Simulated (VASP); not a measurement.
# TiW (Cmmm) in VASP: single point with LDA

Aim: the single point of TiW with LDA.

Program: VASP 6.6.1. These are calculated values, not measurements. Logs are shortened: lines on timing, memory, paths and dates and some standing lists are left out, and cuts for length are marked.

### Step 1. The cell of the first run

It takes space group Cmmm (No. 65, orthorhombic). Conventional cell: a = 3.187 Å, b = 4.509 Å, c = 4.468 Å, α = 90.00°, β = 90.00°, γ = 90.00°. Within 3.6 Å of Ti (site symmetry mmm) lie 8 W at 2.74 to 3.17 Å and 6 Ti at 2.76 to 3.19 Å. Within 3.6 Å of W (site symmetry mmm) lie 8 Ti at 2.74 to 3.17 Å and 6 W at 2.76 to 3.19 Å.

### Step 2. Single point, LDA

The input, INCAR:

```
SYSTEM = TiW
PREC     = Accurate       ! precision mode
ENCUT    = 520            ! plane-wave cutoff, eV
EDIFF    = 1E-6           ! SCF threshold, eV
ISMEAR   = -1             ! smearing method
SIGMA    = 0.05           ! smearing width, eV
LREAL    = .False.        ! projectors in reciprocal space
LASPH    = .True.         ! aspherical terms in the spheres
NELM     = 60             ! most SCF steps
ALGO     = Normal         ! electronic algorithm
ISIF     = 2              ! what is computed and relaxed
LWAVE    = .False.        ! write WAVECAR
LCHARG   = .False.        ! write CHGCAR
GGA      = CA             ! functional
NBANDS   = 20             ! bands
```

The input, KPOINTS:

```
Automatic mesh
0
Gamma
  11 11 7
  0 0 0
```

The input, POSCAR:

```
TiW
1.0
    1.5937252200     -2.2546343387      0.0000000000
    1.5937252200      2.2546343387      0.0000000000
    0.0000000000      0.0000000000      4.4681168022
Ti W
1 1
Direct
    0.0000000000      0.0000000000      0.0000000000
    0.5000000000      0.5000000000      0.5000000000
```

Potentials or basis: VASP PAW LDA potentials, release 64 (Ti_sv, W_sv).

On the command line:

```bash
$ cat potpaw_LDA.64/Ti_sv/POTCAR potpaw_LDA.64/W_sv/POTCAR > POTCAR
$ mpirun -np 1 vasp_std > vasp.out
```

OUTCAR:

```text
SYSTEM = TiW
   PREC = Accurate
   ENCUT = 520
   EDIFF = 1E-6
   ISMEAR = -1
   LREAL = .False.
   LASPH = .True.
   NELM = 60
   ISIF = 2
   GGA = CA

 ion  position               nearest neighbor table
   1  0.000  0.000  0.000-   2 2.74   2 2.74   2 2.74   2 2.74   2 3.17   2 3.17   2 3.17   2 3.17

   2  0.500  0.500  0.500-   1 2.74   1 2.74   1 2.74   1 2.74   1 3.17   1 3.17   1 3.17   1 3.17

  LATTYP: Found a base centered orthorhombic cell.
 ALAT       =     3.1874504400
 B/A-ratio  =     1.4146945222
 C/A-ratio  =     1.4017839293

  Lattice vectors:

 A1 = (   1.5937252200,  -2.2546343387,   0.0000000000)
 A2 = (   1.5937252200,   2.2546343387,   0.0000000000)
 A3 = (   0.0000000000,   0.0000000000,   4.4681168022)

Analysis of symmetry for initial positions (statically):
=====================================================================
 Subroutine PRICEL returns:
 Original cell was already a primitive cell.

 Routine SETGRP: Setting up the symmetry group for a
 base centered orthorhombic supercell.

 Subroutine GETGRP returns: Found  8 space group operations
 (whereof  8 operations were pure point group operations)
 out of a pool of  8 trial point group operations.

The static configuration has the point symmetry D_2h.

Analysis of symmetry for dynamics (positions and initial velocities):
=====================================================================
 Subroutine PRICEL returns:
 Original cell was already a primitive cell.

 Routine SETGRP: Setting up the symmetry group for a
 base centered orthorhombic supercell.

 Subroutine GETGRP returns: Found  8 space group operations
 (whereof  8 operations were pure point group operations)
 out of a pool of  8 trial point group operations.

The dynamic configuration has the point symmetry D_2h.

 Subroutine INISYM returns: Found  8 space group operations
 (whereof  8 operations are pure point group operations),
 and found     1 'primitive' translations

----------------------------------------------------------------------------------------

                                     Primitive cell

  volume of cell :      32.1103

  direct lattice vectors                    reciprocal lattice vectors
     1.593725220 -2.254634339  0.000000000     0.313730368 -0.221765451  0.000000000
     1.593725220  2.254634339  0.000000000     0.313730368  0.221765451  0.000000000
     0.000000000  0.000000000  4.468116802     0.000000000  0.000000000  0.223807936

  length of vectors
     2.761038949  2.761038949  4.468116802     0.384196120  0.384196120  0.223807936

  position of ions in fractional coordinates (direct lattice)
     0.000000000  0.000000000  0.000000000
     0.500000000  0.500000000  0.500000000

  ion indices of the primitive-cell ions
   primitive index   ion index
                 1           1
                 2           2

----------------------------------------------------------------------------------------

 KPOINTS: Automatic mesh

Automatic generation of k-mesh.
 Grid dimensions read from file:
 generate k-points for:   11   11    7

 Generating k-lattice:

  Cartesian coordinates                     Fractional coordinates (reciprocal lattice)
     0.028520943 -0.020160496  0.000000000     0.090909091  0.000000000  0.000000000
     0.028520943  0.020160496  0.000000000     0.000000000  0.090909091  0.000000000
     0.000000000  0.000000000  0.031972562     0.000000000  0.000000000  0.142857143

  Length of vectors
     0.034926920  0.034926920  0.031972562

  Shift w.r.t. Gamma in fractional coordinates (k-lattice)
     0.000000000  0.000000000  0.000000000

 Subroutine IBZKPT returns following result:
 ===========================================

 Found    144 irreducible k-points:

 Following reciprocal coordinates:
            Coordinates               Weight
  0.000000  0.000000  0.000000      1.000000
  0.090909  0.000000  0.000000      4.000000
  0.181818 -0.000000  0.000000      4.000000
  0.272727  0.000000  0.000000      4.000000
  0.363636 -0.000000  0.000000      4.000000
  0.454545 -0.000000  0.000000      4.000000
[... 16 lines left out ...]
 -0.272727  0.181818  0.000000      4.000000
 -0.181818  0.181818  0.000000      2.000000
 [... further k-points ...]
   k-points           NKPTS =    144   k-points in BZ     NKDIM =    144   number of bands    NBANDS=     20
   number of dos      NEDOS =    301   number of ions     NIONS =      2
   total plane-waves  NPLWV =  20736
   dimension x,y,z NGX =    24 NGY =   24 NGZ =   36
   dimension x,y,z NGXF=    48 NGYF=   48 NGZF=   72
   ions per type =               1   1
   NGX,Y,Z   is equivalent  to a cutoff of  14.45, 14.45, 13.39 a.u.
   NGXF,Y,Z  is equivalent  to a cutoff of  28.90, 28.90, 26.79 a.u.
 SYSTEM =  TiW
   PREC   = accura    normal or accurate (medium, high low for compatibility)
   ISTART =      0    job   : 0-new  1-cont  2-samecut
   ICHARG =      2    charge: 1-file 2-atom 10-const
   ISPIN  =      1    spin polarized calculation?
   LNONCOLLINEAR =      F non collinear calculations
   LSORBIT =      F    spin-orbit coupling
   LASPH  =      T    aspherical Exc in radial PAW
   ENCUT  =  520.0 eV  38.22 Ry    6.18 a.u.   5.13  5.13  8.31*2*pi/ulx,y,z
   NELM   =     60;   NELMIN=  2; NELMDL= -5     # of ELM steps
   EDIFF  = 0.1E-05   stopping-criterion for ELM
   LREAL  =      F    real-space projection
   EDIFFG = 0.1E-04   stopping-criterion for IOM
   NSW    =      0    number of steps for IOM
   IBRION =     -1    ionic relax: 0-MD 1-quasi-New 2-CG
   NFREE  =      0    steps in history (QN), initial steepest desc. (CG)
   ISIF   =      2    stress and relaxation
   ISYM   =      2    0-nonsym 1-usesym 2-fastsym
   POTIM  = 0.5000    time-step for ionic-motion
   TEBEG  =    0.0;   TEEND  =   0.0 temperature during run
   PSTRESS=    0.0 pullay stress
   NELECT =      26.0000    total number of electrons
   NUPDOWN=      -1.0000    fix difference up-down
   EMIN   =  10.00;   EMAX   =-10.00  energy-range for DOS
   EFERMI =   0.00;   METHOD = LEGACY
   ISMEAR =    -1;   SIGMA  =   0.05  broadening in eV -4-tet -1-fermi 0-gaus
   EFERMI_NEDOS =   21; number of points for ismear=-14 and -15
   IALGO  =     38    algorithm
   IMIX   =      4    mixing-type and parameters
     AMIX     =   0.40;   BMIX     =  1.00
     AMIX_MAG =   1.60;   BMIX_MAG =  1.00
  volume/ion in A,a.u.               =      16.06       108.35
  Fermi-wavevector in a.u.,A,eV,Ry     =   1.525871  2.883479 31.678219  2.328283
  Thomas-Fermi vector in A             =   2.633982
   LORBIT       =      0    0 simple, 1 ext, 2 COOP (PROOUT), +10 PAW based schemes
   GGA     = CA    functional components
   LHFCALC =     F    Hartree Fock is set to
   AEXX    =    0.0000 exact exchange contribution
   IVDW    =     0    specifies the selected vdW correction
   LEPSILON=     F    determine dielectric tensor
   LRPA    =     F    only Hartree local field effects (RPA)
 non-spin polarized calculation
  energy-cutoff  :      520.00
  volume of cell :       32.11
 maximum number of plane-waves:       879
 NGX is ok and might be reduce to    24
   NGX = 11   NGY = 11   NGZ = 17

 number of electron      25.9999999 magnetization

 Free energy of the ion-electron system (eV)
  ---------------------------------------------------
  ext. energy  EPLUGINS =         0.00000000
  ---------------------------------------------------
  free energy    TOTEN  =       -22.72263393 eV

  energy without entropy =      -22.69908442  energy(sigma->0) =      -22.71085918

 E-fermi :   9.5202     XC(G=0): -12.9760

 val. band max:        9.5135336374   @ k =   0.0909   0.0000   0.4286
 cond. band min:       9.5260105792   @ k =  -0.1818   0.0909   0.0000
 fundamental gap:      0.0124769418
 Fermi energy:         9.5202317106

 k-point     1 :       0.0000    0.0000    0.0000
  band No.  band energies     occupation
      1     -63.4179      2.00000
      2     -46.1185      2.00000
      3     -27.9623      2.00000
      4     -27.5336      2.00000
      5     -27.3427      2.00000
      6     -22.6535      2.00000
[... 12 lines left out ...]
     19      13.0538      0.00000
     20      15.0837      0.00000

 k-point     2 :       0.0909    0.0000    0.0000
  band No.  band energies     occupation
      1     -63.4129      2.00000
      2     -46.1113      2.00000
      3     -27.9503      2.00000
      4     -27.5751      2.00000
      5     -27.3780      2.00000
      6     -22.6526      2.00000
[... 12 lines left out ...]
     19      13.3039      0.00000
     20      15.5265      0.00000

 k-point     3 :       0.1818   -0.0000    0.0000
  band No.  band energies     occupation
      1     -63.3995      2.00000
      2     -46.0919      2.00000
      3     -27.9180      2.00000
      4     -27.7327      2.00000
      5     -27.4231      2.00000
      6     -22.6500      2.00000
[... 12 lines left out ...]
     19      13.3369      0.00000
     20      16.7749      0.00000

 k-point     4 :       0.2727    0.0000    0.0000
  band No.  band energies     occupation
      1     -63.3818      2.00000
      2     -46.0663      2.00000
      3     -27.9687      2.00000
      4     -27.8753      2.00000
      5     -27.4450      2.00000
      6     -22.8168      2.00000
[... 12 lines left out ...]
     19      13.0882      0.00000
     20      18.3769      0.00000

 k-point     5 :       0.3636   -0.0000    0.0000
  band No.  band energies     occupation
      1     -63.3656      2.00000
      2     -46.0427      2.00000
      3     -28.1870      2.00000
      4     -27.8356      2.00000
      5     -27.4568      2.00000
      6     -22.9769      2.00000
[... 12 lines left out ...]
     19      13.3704      0.00000
     20      18.7903      0.00000
[... 353 lines left out ...]
      6     -23.0241      2.00000
[... 12 lines left out ...]
     19      15.1904      0.00000
     20      18.2131      0.00000

 k-point    22 :      -0.3636    0.1818    0.0000
  band No.  band energies     occupation
      1     -63.3540      2.00000
      2     -46.0277      2.00000
      3     -28.1207      2.00000
      4     -27.8312      2.00000
      5     -27.6488      2.00000
      6     -22.9225      2.00000
[... 12 lines left out ...]
     19      13.4514      0.00000
     20      19.0784      0.00000

 k-point    23 :      -0.2727    0.1818    0.0000
  band No.  band energies     occupation
      1     -63.3699      2.00000
      2     -46.0507      2.00000
      3     -27.8996      2.00000
      4     -27.8684      2.00000
      5     -27.6464      2.00000
      6     -22.7659      2.00000
[... 12 lines left out ...]
     19      14.2985      0.00000
     20      17.3118      0.00000

 k-point    24 :      -0.1818    0.1818    0.0000
  band No.  band energies     occupation
      1     -63.3859      2.00000
      2     -46.0734      2.00000
      3     -27.9014      2.00000
      4     -27.6630      2.00000
      5     -27.6614      2.00000
      6     -22.6243      2.00000
[... 12 lines left out ...]
     19      14.8733      0.00000
     20      15.9356      0.00000

 [... further k-points ...]
[... 5 lines left out ...]
  --------------------------------------------------------------------------------------
  -------------------------------------------------------------------------------------
  Total       -2.0898850     -1.8467880     -1.9731083      0.0000000      0.0000000      0.0000000
  in kB     -104.2770887    -92.1474976    -98.4503878      0.0000000      0.0000000      0.0000000
  external PRESSURE =     -98.2916580 kB  Pullay stress =       0.0000000 kB

 VOLUME and BASIS-vectors are now :
 -----------------------------------------------------------------------------
  energy-cutoff  :      520.00
  volume of cell :       32.11
      direct lattice vectors                 reciprocal lattice vectors
     1.593725220 -2.254634339  0.000000000     0.313730368 -0.221765451  0.000000000
     1.593725220  2.254634339  0.000000000     0.313730368  0.221765451  0.000000000
     0.000000000  0.000000000  4.468116802     0.000000000  0.000000000  0.223807936

 POSITION                                       TOTAL-FORCE (eV/Angst)
 -----------------------------------------------------------------------------------
      0.00000      0.00000      0.00000        -0.000000      0.000000      0.000000
      1.59373      0.00000      2.23406         0.000000     -0.000000      0.000000
 -----------------------------------------------------------------------------------
    total drift:                                0.000000      0.000000     -0.000000

  FREE ENERGIE OF THE ION-ELECTRON SYSTEM (eV)
  ---------------------------------------------------
  free  energy   TOTEN  =       -22.7226339327 eV

  energy  without entropy=      -22.6990844215  energy(sigma->0) =      -22.71085918
```

It took 51 s on 1 thread of Intel Xeon 6975P-C, shared host; peak memory 0.21 GiB.

Results:

```yaml
Free_energy: -22.7226 eV
Pressure: -9.8 GPa
Band_gap_on_the_k_mesh: zero (band 13 reaches 10.75 eV, above the bottom of band 14 at 8.89 eV)
```

Stress tensor (GPa, compression positive):
```
-10.43   0.00   0.00
  0.00  -9.21   0.00
  0.00   0.00  -9.85
```

Caveat: spin-orbit coupling is left out, which moves the levels of the heavy elements.
